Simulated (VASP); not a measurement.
# SbPb (Fm-3m) in VASP: further runs

SbPb is run at these levels: PBEsol+D3(BJ), PBEsol, BLYP+D3(BJ); tasks: single point.

Program: VASP 6.6.1. These are calculated values, not measurements. Logs are shortened: lines on timing, memory, paths and dates and some standing lists are left out, and cuts for length are marked.

## 1. The cell of the first run

Symmetry: Fm-3m, No. 225, cubic system. Conventional cell: a = 6.163 Å, b = 6.163 Å, c = 6.163 Å, α = 90.00°, β = 90.00°, γ = 90.00°. Sb (site symmetry m-3m) has 6 Pb at 3.08 Å within 4.1 Å. Pb (site symmetry m-3m) has 6 Sb at 3.08 Å within 4.1 Å.

## 2. Single point, PBEsol+D3(BJ)

The input, INCAR:

```
ALGO = Normal ; EDIFF = 1E-6
ENCUT = 520 ; GGA = PS
ISIF = 2 ; ISMEAR = 1
IVDW = 12 ; LASPH = T
LCHARG = F ; LREAL = F
LWAVE = F ; NBANDS = 16
NELM = 80 ; PREC = Accurate
SIGMA = 0.1
```

The input, KPOINTS:

```
k-points
0
Gamma
  8 8 8
```

The input, POSCAR:

```
SbPb
1.0
    0.0000000000      3.0814882745      3.0814882745
    3.0814882745      0.0000000000      3.0814882745
    3.0814882745      3.0814882745      0.0000000000
Sb Pb
1 1
Direct
    0.5000000000      0.5000000000      0.5000000000
    0.0000000000      0.0000000000      0.0000000000
```

Potentials or basis: VASP PAW PBE potentials, release 64 (Sb, Pb_d).

Command:

```sh
$ cat potpaw_PBE.64/Sb/POTCAR potpaw_PBE.64/Pb_d/POTCAR > POTCAR
$ mpirun -np 1 vasp_std > vasp.out
```

OUTCAR:

```text
EDIFF = 1E-6
   ENCUT = 520
   GGA = PS
   ISIF = 2
   ISMEAR = 1
   IVDW = 12
   LASPH = T
   LREAL = F
   NELM = 80
   PREC = Accurate
 IVDW          = 12

 ion  position               nearest neighbor table
   1  0.500  0.500  0.500-   2 3.08   2 3.08   2 3.08   2 3.08   2 3.08   2 3.08
   2  0.000  0.000  0.000-   1 3.08   1 3.08   1 3.08   1 3.08   1 3.08   1 3.08

  LATTYP: Found a face centered cubic cell.
 ALAT       =     6.1629765490

  Lattice vectors:

 A1 = (   0.0000000000,   3.0814882745,   3.0814882745)
 A2 = (   3.0814882745,   0.0000000000,   3.0814882745)
 A3 = (   3.0814882745,   3.0814882745,   0.0000000000)

Analysis of symmetry for initial positions (statically):
=====================================================================
 Subroutine PRICEL returns:
 Original cell was already a primitive cell.

 Routine SETGRP: Setting up the symmetry group for a
 face centered cubic supercell.

 Subroutine GETGRP returns: Found 48 space group operations
 (whereof 48 operations were pure point group operations)
 out of a pool of 48 trial point group operations.

The static configuration has the point symmetry O_h .

Analysis of symmetry for dynamics (positions and initial velocities):
=====================================================================
 Subroutine PRICEL returns:
 Original cell was already a primitive cell.

 Routine SETGRP: Setting up the symmetry group for a
 face centered cubic supercell.

 Subroutine GETGRP returns: Found 48 space group operations
 (whereof 48 operations were pure point group operations)
 out of a pool of 48 trial point group operations.

The dynamic configuration has the point symmetry O_h .

 Subroutine INISYM returns: Found 48 space group operations
 (whereof 48 operations are pure point group operations),
 and found     1 'primitive' translations

----------------------------------------------------------------------------------------

                                     Primitive cell

  volume of cell :      58.5210

  direct lattice vectors                    reciprocal lattice vectors
     0.000000000  3.081488274  3.081488274    -0.162259258  0.162259258  0.162259258
     3.081488274  0.000000000  3.081488274     0.162259258 -0.162259258  0.162259258
     3.081488274  3.081488274  0.000000000     0.162259258  0.162259258 -0.162259258

  length of vectors
     4.357882510  4.357882510  4.357882510     0.281041278  0.281041278  0.281041278

  position of ions in fractional coordinates (direct lattice)
     0.500000000  0.500000000  0.500000000
     0.000000000  0.000000000  0.000000000

[... 77 lines left out ...]
   LREAL  =      F    real-space projection
   EDIFFG = 0.1E-04   stopping-criterion for IOM
   NSW    =      0    number of steps for IOM
   IBRION =     -1    ionic relax: 0-MD 1-quasi-New 2-CG
   NFREE  =      0    steps in history (QN), initial steepest desc. (CG)
   ISIF   =      2    stress and relaxation
   ISYM   =      2    0-nonsym 1-usesym 2-fastsym
   POTIM  = 0.5000    time-step for ionic-motion
   TEBEG  =    0.0;   TEEND  =   0.0 temperature during run
   PSTRESS=    0.0 pullay stress
   NELECT =      19.0000    total number of electrons
   NUPDOWN=      -1.0000    fix difference up-down
   EMIN   =  10.00;   EMAX   =-10.00  energy-range for DOS
   EFERMI =   0.00;   METHOD = LEGACY
   ISMEAR =     1;   SIGMA  =   0.10  broadening in eV -4-tet -1-fermi 0-gaus
   EFERMI_NEDOS =   21; number of points for ismear=-14 and -15
   IALGO  =     38    algorithm
   IMIX   =      4    mixing-type and parameters
     AMIX     =   0.40;   BMIX     =  1.00
     AMIX_MAG =   1.60;   BMIX_MAG =  1.00
  volume/ion in A,a.u.               =      29.26       197.46
  Fermi-wavevector in a.u.,A,eV,Ry     =   1.125180  2.126283 17.225398  1.266031
  Thomas-Fermi vector in A             =   2.261856
   LORBIT       =      0    0 simple, 1 ext, 2 COOP (PROOUT), +10 PAW based schemes
   GGA     = PS    functional components
   LHFCALC =     F    Hartree Fock is set to
   AEXX    =    0.0000 exact exchange contribution
   IVDW    =    12    specifies the selected vdW correction
   LEPSILON=     F    determine dielectric tensor
   LRPA    =     F    only Hartree local field effects (RPA)
 non-spin polarized calculation
 Methfessel and Paxton  Order N= 1 SIGMA  =   0.10
  energy-cutoff  :      520.00
  volume of cell :       58.52
 maximum number of plane-waves:      1604
   NGX = 17   NGY = 17   NGZ = 17

 number of electron      18.9999994 magnetization

 Free energy of the ion-electron system (eV)
  ---------------------------------------------------
  ext. energy  EPLUGINS =         0.00000000
  ---------------------------------------------------
  free energy    TOTEN  =        -8.38028989 eV

  energy without entropy =       -8.38156676  energy(sigma->0) =       -8.38071551

 E-fermi :   7.0240     XC(G=0): -10.1148

 val. band max:        6.9803775647   @ k =  -0.1250   0.1250   0.0000
 cond. band min:       7.0914828037   @ k =  -0.2500   0.2500   0.0000
 fundamental gap:      0.1111052390
 Fermi energy:         7.0239918920

 k-point     1 :       0.0000    0.0000    0.0000
  band No.  band energies     occupation
      1      -9.6453      2.00000
      2      -9.6453      2.00000
      3      -9.6159      2.00000
      4      -9.6159      2.00000
      5      -9.6159      2.00000
      6      -5.0928      2.00000
[... 433 lines left out ...]
      3      -9.6072      2.00000
      4      -9.5956      2.00000
      5      -9.5803      2.00000
      6      -2.0506      2.00000
[... 8 lines left out ...]
     15      14.6378      0.00000
     16      17.4271      0.00000

 [... further k-points ...]

------------------------ aborting loop because EDIFF is reached ----------------------------------------

 Edisp (eV)   -0.92369

 E8    (eV) :    -0.6542

  FORCE on cell =-STRESS in cart. coord.  units (eV):
  Direction    XX          YY          ZZ          XY          YZ          ZX
  --------------------------------------------------------------------------------------
  -------------------------------------------------------------------------------------
  Total      -0.02255    -0.02255    -0.02255     0.00000     0.00000     0.00000
  in kB      -0.61723    -0.61723    -0.61723     0.00000     0.00000     0.00000
  external pressure =       -0.62 kB  Pullay stress =        0.00 kB

 VOLUME and BASIS-vectors are now :
 -----------------------------------------------------------------------------
  energy-cutoff  :      520.00
  volume of cell :       58.52
      direct lattice vectors                 reciprocal lattice vectors
     0.000000000  3.081488274  3.081488274    -0.162259258  0.162259258  0.162259258
     3.081488274  0.000000000  3.081488274     0.162259258 -0.162259258  0.162259258
     3.081488274  3.081488274  0.000000000     0.162259258  0.162259258 -0.162259258

 POSITION                                       TOTAL-FORCE (eV/Angst)
 -----------------------------------------------------------------------------------
      3.08149      3.08149      3.08149         0.000000     -0.000000     -0.000000
      0.00000      0.00000      0.00000        -0.000000      0.000000      0.000000
 -----------------------------------------------------------------------------------
    total drift:                                0.000000     -0.000000     -0.000000

  FREE ENERGIE OF THE ION-ELECTRON SYSTEM (eV)
  ---------------------------------------------------
  free  energy   TOTEN  =        -9.3039792832 eV

  energy  without entropy=       -9.3052561519  energy(sigma->0) =       -9.30440491
```

stdout:

```text
POSCAR found type information on POSCAR SbPb
 POSCAR found :  2 types and       2 ions
 scaLAPACK will be used
 -----------------------------------------------------------------------------
|                                                                             |
|                                                                             |
|     You enforced a specific xc type in the INCAR file but a different       |
|     I HOPE YOU KNOW WHAT YOU ARE DOING!                                     |
|                                                                             |
 -----------------------------------------------------------------------------

 LDA part: xc-table for (Slater+PW92), standard interpolation
 POSCAR, INCAR and KPOINTS ok, starting setup
 FFT: planning ... GRIDC
 FFT: planning ... GRID_SOFT
 FFT: planning ... GRID
 WAVECAR not read
 entering main loop
```

Run time: 40 s. Hardware: 1 thread of Intel Xeon 8259CL, shared host; peak memory 0.19 GiB.

Results:

* Free energy: -9.3040 eV
* Pressure: -0.1 GPa
* Band gap on the k mesh: zero (an odd number of electrons rules out a gap without spin polarisation)
* Dispersion energy per atom: -0.462 eV

Caveat: the PAW data sets were made with another functional, which shifts forces and pressure a little; spin-orbit coupling is left out, which moves the levels of the heavy elements.

## 3. Single point, PBEsol

This run uses another cell than the first one, of 30.62 Å³/atom.

The input, INCAR:

```
ALGO     = Normal         # electronic algorithm
EDIFF    = 1E-6           # SCF threshold, eV
ENCUT    = 520            # plane-wave cutoff, eV
GGA      = PS             # functional
ISIF     = 2              # what is computed and relaxed
ISMEAR   = 1              # smearing method
LASPH    = T              # aspherical terms in the spheres
LCHARG   = T              # write CHGCAR
LELF     = T              # ELF
LREAL    = F              # projectors in reciprocal space
LVHAR    = T            
LWAVE    = F              # write WAVECAR
NBANDS   = 16             # bands
NELM     = 80             # most SCF steps
PREC     = Accurate       # precision mode
SIGMA    = 0.1            # smearing width, eV
```

KPOINTS is that of step 2.

The input, POSCAR:

```
SbPb
1.0
    0.0000000000      3.1286338817      3.1286338817
    3.1286338817      0.0000000000      3.1286338817
    3.1286338817      3.1286338817      0.0000000000
Sb Pb
1 1
Direct
    0.5000000000      0.5000000000      0.5000000000
    0.0000000000      0.0000000000      0.0000000000
```

Potentials or basis: VASP PAW PBE potentials, release 64 (Sb, Pb_d).

Command:

```sh
$ cat potpaw_PBE.64/Sb/POTCAR potpaw_PBE.64/Pb_d/POTCAR > POTCAR
$ mpirun -np 1 vasp_std > vasp.out
```

It took 62 s on 1 thread of Intel Xeon 8259CL, shared host; peak memory 0.21 GiB.

Results (log left out):

| Quantity | Value |
| --- | --- |
| Free energy | -8.4006 eV |
| Pressure | -0.1 GPa |
| Band gap on the k mesh | zero (an odd number of electrons rules out a gap without spin polarisation) |

Levels at points of the mesh, in eV from the Fermi level:
| k point | band 8 | band 9 | band 10 | band 11 | band 12 | band 13 |
| --- | --- | --- | --- | --- | --- | --- |
| (0.00, 0.00, 0.00) | -0.61 | -0.61 | -0.61 | 4.71 | 4.71 | 4.71 |
| (0.50, 0.00, 0.00) | 0.15 | 0.15 | 0.98 | 1.26 | 1.26 | 1.29 |
| (0.50, 0.50, 0.00) | -4.73 | -2.58 | -2.58 | 3.05 | 6.81 | 6.81 |

Caveat: the PAW data sets were made with another functional, which shifts forces and pressure a little; spin-orbit coupling is left out, which moves the levels of the heavy elements.

[end of part 1 of 2]
